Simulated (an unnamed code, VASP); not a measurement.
## CaF2 (Fluorite) in two plane-wave programs

Aim: how closely do two programs agree when they are given the same cell, functional and k mesh? The cell is taken from a series of VASP runs on this material, whose earlier steps may have relaxed, scaled or displaced it; both programs get it as it stands.

Calculated with the unnamed code; plane waves, with VASP 6.6.1 beside it; relaxation of cell and atoms at LDA.

### 1. Set-up

It takes space group Fm-3m (No. 225, cubic). The conventional cell has a = 5.338 Å, b = 5.338 Å, c = 5.338 Å, α = 90.00°, β = 90.00°, γ = 90.00°. Nearest to Ca lie 8 F at 2.31 Å. Nearest to F lie 4 Ca at 2.31 Å. Farther neighbours and most contacts between anions are not listed.

### 2. VASP: relaxation of cell and atoms, LDA

The relaxed volume is the usual yardstick between codes: its relative difference is about their pressure difference at one cell divided by the bulk modulus.

Lines of VASP's logs that name or quote its potential files are left out.

Input file INCAR:

```
SYSTEM = CaF2
PREC = Accurate
ENCUT = 520
EDIFF = 1E-06
NELM = 100
ISMEAR = 0
SIGMA = 0.05
LREAL = .FALSE.
ALGO = Normal
GGA = CA
NBANDS = 18
LORBIT = 11
LWAVE = .FALSE.
LCHARG = .FALSE.
KPAR = 2
IBRION = 2
NSW = 60
ISIF = 3
EDIFFG = -0.01
```

Input file POSCAR:

```
CaF2
1.0
    0.0000000000      2.6688816037      2.6688816037
    2.6688816037      0.0000000000      2.6688816037
    2.6688816037      2.6688816037      0.0000000000
Ca F
1 2
Direct
    0.0000000000      0.0000000000      0.0000000000
    0.2500000000      0.2500000000      0.2500000000
    0.7500000000      0.7500000000      0.7500000000
```

Input file KPOINTS:

```
Automatic mesh
0
Gamma
7 7 7
0 0 0
```

Potentials, in the order of the species: Ca_sv and F (LDA family, release 64).

Started as:

```
> mpirun -np 2 vasp_std
```

Numbers of over 12 decimals in the logs are rounded to 6 here.

What it wrote:

```text
[banner, memory and clock lines left out]
running    2 mpi-ranks, on    1 nodes
 distrk:  each k-point on    1 cores,    2 groups
 distr:  one band on    1 cores,    1 groups

 POSCAR found type information on POSCAR CaF
 POSCAR found :  2 types and       3 ions
 LDA part: xc-table for (Slater(with rela. corr.)+CA(PZ))
 , standard interpolation
 POSCAR, INCAR and KPOINTS ok, starting setup
 FFT: planning ... GRIDC
 FFT: planning ... GRID_SOFT
 FFT: planning ... GRID
 WAVECAR not read
 entering main loop
       N       E                     dE             d eps       ncg     rms          rms(c)
DAV:   1     0.213720100317E+03    0.21372E+03   -0.13655E+04   720   0.137E+03
DAV:   2    -0.100119319296E+02   -0.22373E+03   -0.21614E+03   906   0.360E+02
DAV:   3    -0.199711094230E+02   -0.99592E+01   -0.99332E+01   790   0.825E+01
DAV:   4    -0.202847844718E+02   -0.31368E+00   -0.31341E+00  1160   0.116E+01
DAV:   5    -0.202873498402E+02   -0.25654E-02   -0.25652E-02   798   0.109E+00    0.770E+00
DAV:   6    -0.190688235264E+02    0.12185E+01   -0.53213E+00   738   0.164E+01    0.303E+00
DAV:   7    -0.190269539410E+02    0.41870E-01   -0.15603E-01   834   0.373E+00    0.165E+00
DAV:   8    -0.190066921643E+02    0.20262E-01   -0.30083E-02   902   0.194E+00    0.172E-01
DAV:   9    -0.190070901534E+02   -0.39799E-03   -0.45017E-03   976   0.519E-01    0.114E-01
DAV:  10    -0.190072294644E+02   -0.13931E-03   -0.39010E-04   838   0.170E-01    0.237E-02
DAV:  11    -0.190072359049E+02   -0.64405E-05   -0.24572E-05   834   0.527E-02    0.101E-02
DAV:  12    -0.190072350838E+02    0.82111E-06   -0.91767E-06  1148   0.280E-02
   1 F= -.19007235E+02 E0= -.19007235E+02  d E =-.190072E+02
 curvature:   0.00 expect dE= 0.000E+00 dE for cont linesearch  0.000E+00
 trial: gam= 0.00000 g(F)=  0.411E-46 g(S)=  0.159E-04 ort = 0.000E+00 (trialstep = 0.100E+01)
 search vector abs. value=  0.159E-04
 reached required accuracy - stopping structural energy minimisation
```

Parts of OUTCAR (step 2):

```text
ion  position               nearest neighbor table
   1  0.000  0.000  0.000-   3 2.31   3 2.31   3 2.31   2 2.31   3 2.31   2 2.31   2 2.31   2 2.31

  LATTYP: Found a face centered cubic cell.
 ALAT       =     5.3377632074

 Subroutine GETGRP returns: Found 48 space group operations
 (whereof 48 operations were pure point group operations)

The static configuration has the point symmetry O_h .

 Found     20 irreducible k-points:

   k-points           NKPTS =     20   k-points in BZ     NKDIM =     20   number of bands    NBANDS=     18

   dimension x,y,z NGX =    28 NGY =   28 NGZ =   28
   dimension x,y,z NGXF=    56 NGYF=   56 NGZF=   56

   ENCUT  =  520.0 eV  38.22 Ry    6.18 a.u.   7.02  7.02  7.02*2*pi/ulx,y,z

   NELECT =      24.0000    total number of electrons

 k-points in reciprocal lattice and weights: Automatic mesh
   0.00000000  0.00000000  0.00000000       0.003
   0.14285714  0.00000000  0.00000000       0.023
   0.28571429  0.00000000  0.00000000       0.023
   0.42857143  0.00000000  0.00000000       0.023
   0.14285714  0.14285714  0.00000000       0.017
   0.28571429  0.14285714  0.00000000       0.070
   0.42857143  0.14285714  0.00000000       0.070
  -0.42857143  0.14285714  0.00000000       0.070
  -0.28571429  0.14285714  0.00000000       0.070
[...]
-0.42857143  0.42857143  0.14285714       0.070
  -0.28571429  0.42857143  0.14285714       0.070

 average (electrostatic) potential at core
       1 -44.9617       2 -76.5061       3 -76.5061

 E-fermi :  -0.6851

 k-point     1 :       0.0000    0.0000    0.0000
  band No.  band energies     occupation
    ...
      8      -3.3710      2.00000
      9      -3.3710      2.00000
     10      -1.2393      2.00000
     11      -1.2393      2.00000
     12      -1.2393      2.00000
     13       6.3470      0.00000
     14       8.3141      0.00000
     15       8.3141      0.00000
     16      10.7792      0.00000
     17      10.7792      0.00000
    ...

 k-point     2 :       0.1429    0.0000    0.0000
  band No.  band energies     occupation
    ...
      8      -3.2658      2.00000
      9      -3.1697      2.00000
     10      -1.4993      2.00000
     11      -1.3438      2.00000
     12      -1.3438      2.00000
     13       6.8805      0.00000
     14       8.3673      0.00000
     15       8.3673      0.00000
     16      10.5639      0.00000
     17      10.7147      0.00000
    ...

 k-point     3 :       0.2857    0.0000    0.0000
  band No.  band energies     occupation
    ...
      8      -3.0064      2.00000
      9      -2.7317      2.00000
     10      -1.9881      2.00000
     11      -1.5903      2.00000
     12      -1.5903      2.00000
     13       7.9571      0.00000
     14       8.4813      0.00000
     15       8.4813      0.00000
     16      10.2677      0.00000
     17      10.5723      0.00000
    ...

  Total       -0.0181421     -0.0181421     -0.0181421     -0.0000000     -0.0000000     -0.0000000
  in kB       -0.7645038     -0.7645038     -0.7645038     -0.0000000     -0.0000000     -0.0000000
  external PRESSURE =      -0.7645038 kB  Pullay stress =       0.0000000 kB

  energy-cutoff  :      520.00
  volume of cell :       38.02
      direct lattice vectors                 reciprocal lattice vectors
     0.000000000  2.668881604  2.668881604    -0.187344391  0.187344391  0.187344391
     2.668881604  0.000000000  2.668881604     0.187344391 -0.187344391  0.187344391
     2.668881604  2.668881604  0.000000000     0.187344391  0.187344391 -0.187344391

 POSITION                                       TOTAL-FORCE (eV/Angst)
 -----------------------------------------------------------------------------------
      0.00000      0.00000      0.00000        -0.000000     -0.000000     -0.000000
      1.33444      1.33444      1.33444         0.000000      0.000000      0.000000
      4.00332      4.00332      4.00332        -0.000000     -0.000000     -0.000000
 -----------------------------------------------------------------------------------
    total drift:                                0.000000      0.000000      0.000000

  FREE ENERGIE OF THE ION-ELECTRON SYSTEM (eV)
  ---------------------------------------------------
  free  energy   TOTEN  =       -19.0072350838 eV

  energy  without entropy=      -19.0072350838  energy(sigma->0) =      -19.00723508

 reached required accuracy - stopping structural energy minimisation

 total charge
# of ion       s       p       d       tot
------------------------------------------
    1        2.026   5.873   0.258   8.157
    2        1.725   4.376   0.000   6.101
    3        1.725   4.376   0.000   6.101
--------------------------------------------------
tot          5.477  14.625   0.258  20.360

[... 3 further parts left out ...]
```

### 3. The unnamed code: relaxation of cell and atoms, LDA

The unnamed code runs on its default PAW (the set named soft_2) files.

The same cell, functional (in two slightly different forms), mesh and smearing now go to the unnamed code, which takes its cutoff from its data sets.

Input file input.yaml:

```yaml
crystal:
  lattice:
    - [0.0, 2.6688816037, 2.6688816037]
    - [2.6688816037, 0.0, 2.6688816037]
    - [2.6688816037, 2.6688816037, 0.0]
  atoms:
    - { symbol: Ca, position: [0.0, 0.0, 0.0] }
    - { symbol: F, position: [0.25, 0.25, 0.25] }
    - { symbol: F, position: [0.75, 0.75, 0.75] }
hamiltonian:
  xc: lda
  pseudopotentials: { kind: paw }
kpoints:
  mp_grid: { grid: [7, 7, 7] }
scf:
  occupations: { method: gaussian, width: 0.05 }
relax:
  f_tol: 0.01
  max_steps: 60
  cell: { stress_tol: 0.05 }
output:
  forces: true
  stress: true
```

Started as:

```
> dft run input.yaml --threads 4 --pin off --max-ram 9216MiB --backend cpu --events-out ev --progress --plain --runs-dir out
```

What it wrote:

```text
Engine: dft, aarch64-unknown-linux-gnu
Pseudopotentials: kind: paw
Pseudopotential: Ca, paw, valence charge 10, recommended cutoff 420 eV (normal), Ca.paw
Pseudopotential: F, paw, valence charge 7, recommended cutoff 420 eV (normal), F.paw
Functional definition: SPW92
  exchange = slater_x
  correlation = pw_c
Crystal: 3 atoms, lattice volume = 38.021 Å³
Basis set: ecut = 420 eV, 725 PW (Γ)
Bands: 16, of which v1, the nominal top of the filled ones, is band 12 counted from 1 (11 counted from 0)
Symmetry: 48 space group operations
Space group: Fm-3m (ITA 225), of the structure as read, at distance tolerance 3.4e-5 Å
k-points: 20 of 343
Non-local potential: Ca, projectors of the file, l = 0: 3, l = 1: 2, l = 2: 2
Non-local potential: F, projectors of the file, l = 0: 2, l = 1: 2, l = 2: 1
PAW form: soft (Blöchl's): semilocal exchange-correlation on the pseudo side does not see the compensation charge
PAW frozen core: Ca, regenerated for the run's functional, and the local potential with it (the file was generated under x = pbe(κ = 0.804, μ = 0.219515), c = pbe(β = 0.066725))
PAW frozen core: F, regenerated for the run's functional, and the local potential with it (the file was generated under x = pbe(κ = 0.804, μ = 0.219515), c = pbe(β = 0.066725))
PAW one-centre angular grid: Ca, 110 points (default); XC on 64 Gauss nodes
PAW one-centre angular grid: F, 110 points (default); XC on 64 Gauss nodes
Initial density: superposition of atomic densities (neutral atoms: chi_scale 0, normalization atom), corrected by the library's trained network
Initial wavefunctions: pseudopotential atomic-orbital guess
Functional: x = slater, c = lda
SCF iter   1: F=—  HF=-3366.688216 eV  |F-HF|=—  |Δ(HF+E_count)|=         —  Δρ=1.96e-2  dr2=1.04e-1  ethr=1.77e-3  ⟨swp⟩=6.5  Hψ=1985  notcnv=0
preconditioner: auto → none  [insulator: Δε(μ)=7.101 eV  Ē_g=18.348 eV  σ=0.050 eV  W_gap=1.00  n_scr=14 (ndim 8)  ℏωp=28.2 eV  f_vac=0.104  D(μ)=0.00/eV (n_scr^D=0)  ε∞_Penn≈3.4]
SCF iter   2: F=—  HF=-3366.661788 eV  |F-HF|=—  |Δ(HF+E_count)|=   2.64e-2  Δρ=1.03e-2  dr2=1.91e-2  ethr=4.34e-4  ⟨swp⟩=2.0  Hψ=757  notcnv=0
SCF iter   3: F=—  HF=-3366.655627 eV  |F-HF|=—  |Δ(HF+E_count)|=   6.16e-3  Δρ=2.03e-3  dr2=7.93e-4  ethr=7.95e-5  ⟨swp⟩=2.0  Hψ=544  notcnv=0
SCF iter   4: F=—  HF=-3366.655387 eV  |F-HF|=—  |Δ(HF+E_count)|=   2.41e-4  Δρ=4.75e-4  dr2=2.31e-5  ethr=3.30e-6  ⟨swp⟩=2.2  Hψ=544  notcnv=0
SCF iter   5: F=—  HF=-3366.655380 eV  |F-HF|=—  |Δ(HF+E_count)|=   7.07e-6  Δρ=3.28e-5  dr2=1.64e-7  ethr=9.63e-8  ⟨swp⟩=2.5  Hψ=527  notcnv=0
SCF iter   6: F=-3366.655380 eV  HF=-3366.655380 eV  |F-HF|=2.71e-9  |Δ(HF+E_count)|=   9.68e-9  Δρ=3.57e-6  dr2=3.34e-9  ethr=4.17e-10  ⟨swp⟩=4.0  Hψ=1021  notcnv=0
SCF 1 converged in 6 iterations: F = -3366.655380 eV  dr2 = 3.34e-9
  greatest PAW one-centre occupation: 0.996 electrons in one spin orbital (limit 2), on the Ca atom at site 0 (counted from 0), in its partial waves of l = 0
relax step   1: F+E_penalty+E_count = -3366.65537959 eV  Δ(F+E_penalty+E_count) = +0.000e0 eV  max|allowed force component| = 7.710e-18 eV/Å  Δτ_max = 0.0000 Å  P = -0.666 GPa  Ω = 38.021 Å³  (6 SCF iters, dr2 threshold 1.00e-7 eV, accepted)
[...]
relax step   2: F+E_penalty+E_count = -3366.65692165 eV  Δ(F+E_penalty+E_count) = -1.542e-3 eV  max|allowed force component| = 4.626e-17 eV/Å  Δτ_max = 0.0000 Å  P = -0.102 GPa  Ω = 37.825 Å³  energy of the carried Pulay correction = +1.072e-3 eV  (4 SCF iters, dr2 threshold 3.00e-7 eV, accepted)
[...]
relax step   3: F+E_penalty+E_count = -3366.65712479 eV  Δ(F+E_penalty+E_count) = -2.031e-4 eV  max|allowed force component| = 4.318e-17 eV/Å  Δτ_max = 0.0000 Å  P = +0.002 GPa  Ω = 37.790 Å³  energy of the carried Pulay correction = +1.265e-3 eV  (4 SCF iters, dr2 threshold 2.58e-8 eV, accepted)
[...]
relax step   4: F+E_penalty+E_count = -3366.65568367 eV  Δ(F+E_penalty+E_count) = +1.441e-3 eV  max|allowed force component| = 4.395e-17 eV/Å  Δτ_max = 0.0000 Å  P = -0.061 GPa  Ω = 37.790 Å³  stress off target by 6.06e-2 GPa  SCF on the basis re-selected at this cell (its energy is not comparable with the rows above)  (5 SCF iters)
[...]
relax step   5: F+E_penalty+E_count = -3366.65580167 eV  Δ(F+E_penalty+E_count) = -1.180e-4 eV  max|allowed force component| = 5.089e-17 eV/Å  Δτ_max = 0.0000 Å  P = -0.003 GPa  Ω = 37.769 Å³  energy of the carried Pulay correction = +1.139e-4 eV  (4 SCF iters, dr2 threshold 9.18e-9 eV, accepted)
[...]
relax step   6: F+E_penalty+E_count = -3366.65580167 eV  Δ(F+E_penalty+E_count) = -2.260e-10 eV  max|allowed force component| = 5.089e-17 eV/Å  Δτ_max = 0.0000 Å  P = -0.005 GPa  Ω = 37.769 Å³  stress off target by 5.17e-3 GPa  SCF on the basis re-selected at this cell (its energy is not comparable with the rows above)  (5 SCF iters)
basis re-selected at this cell: Δ(F+E_penalty+E_count) = -2.260e-10 eV, ΔP = -0.002 GPa vs the last step (what re-selecting the basis moved, of the pressure what is left beyond the Pulay correction that the steps carried, after the strain that the cell walked since its last selection, with what the two solves' SCF thresholds leave and, on support functions, any second-order correction that the steps lacked; it is no  [...]
SCF converged after 5 iterations
Free energy (F): -3366.655802 eV
Harris-Foulkes:  -3366.655802 eV  (|F-HF|=5.46e-12)
Internal energy: -3366.655802 eV  (E = F + TS)
E sigma→0 (E₀):  -3366.655802 eV
Fermi energy:    7.327781 eV
--- Per-component energies (eV) ---
  E_band       = -173.909154
  E_kinetic    = 691.841708
  E_local      = -1725.562390  (includes V_loc(G=0)·N_el)
  E_nonlocal   = 218.431467
  E_hartree    = 608.367226
  E_xc         = -293.506501
  E_vxc        = -374.965184  (∫ρ·V_xc dr)
  E_paw        = -1191.635884  (= ΣΔE_a)
  E_vpaw       = -200.393345  (= ΣTr[D̂ρ^β])
  E_aug_tail   = 0.004083  (compensation charges beyond the density's cutoff)
  E_ewald      = -1675.105179
  E_core_change = 0.509669  (= ΣΔE_core)
  E_smearing   = -0.000000  (= −TS)
  E_closure    = 0.000000  (closes the sum)
  Σ components = -3366.655802   (vs F -3366.655802, Δ=0.00e0)
--- Forces (eV/Å), atoms counted from 1 ---
  atom   1  Ca    -0.00000000     0.00000000    -0.00000000
  atom   2  F      0.00000000     0.00000000     0.00000000
  atom   3  F     -0.00000000    -0.00000000    -0.00000000
  max |Σ_I F_I| component: 1.39e-17 eV/Å
--- Stress (GPa, compression-positive) ---
       -0.005171       0.000000      -0.000000
       -0.000000      -0.005171       0.000000
       -0.000000      -0.000000      -0.005171
  P = ⅓ Tr σ = -0.0052 GPa (-0.052 kbar)
--- Relaxed structure (4 steps of the walk, 4 accepted, 2 SCFs on fresh bases) ---
  F+E_penalty+E_count = -3366.65580167 eV   max|allowed force component| = 5.089e-17 eV/Å   (the final SCF, on the basis selected at the relaxed cell)
  cell:  # Å, volume = 37.7693 Å³
    - [0, 2.662990, 2.662990]
    - [2.662990, 0, 2.662990]
    - [2.662990, 2.662990, 0]
  atoms:
    - { symbol: Ca, position: [0, 0, 0] }
    - { symbol: F, position: [0.250000, 0.250000, 0.250000] }
    - { symbol: F, position: [0.750000, 0.750000, 0.750000] }
```

It took 1.2 s on 4 threads of Arm Neoverse V2, shared host; peak memory 0.35 GiB.

### 4. Differences

Known differences besides the potentials themselves: the two LDA forms differ slightly; both relaxations stop at a tolerance, which leaves soft axes loose, and VASP keeps its plane-wave basis; the cutoff is 420 eV in the unnamed code and 520 eV in VASP; VASP's log shows a relativistic correction to its local exchange, the unnamed code's none; the unnamed code adds a Pulay correction to the stress that steers its cell, VASP none. Total energies have different zeros and are not compared.

The two programs side by side:

```csv
quantity,unnamed code,VASP,difference
volume (Å³),37.77,38.02,-0.66 %
"edge a after relaxation, in the typed setting (Å)",3.766,3.774,-0.22 %
```

The walks stopped with -0.01 GPa left in the unnamed code and -0.08 GPa in VASP; each walk ends within a tolerance, so the volume difference is uncertain by about these residues over the bulk modulus, most in soft cells.

### 5. Outcome

| Item | Value |
| --- | --- |
| difference in volume (relaxation of cell and atoms, LDA) | -0.66 % |

The difference in volume is -0.66 % (relaxation of cell and atoms, LDA), within the 1.2 % picked in this series as the mark of a large difference, as far as the stopping tolerances let one tell. Such differences can come from data sets, numerical settings and the points named under the comparisons, not from the functional's error against experiment.

[Lines on the potential files, build, host, timing and source positions are cut from VASP's logs without a mark.]

[Logs are printed without paths, hosts, clocks, repeated set-up lines and the standing remarks that a program may print on its own settings, such as how far it seeks lower states.]

[Hosts, paths, dates, database ids (printed as entryN), source tags and the programs' standing remarks are cut or masked in the printed files.]
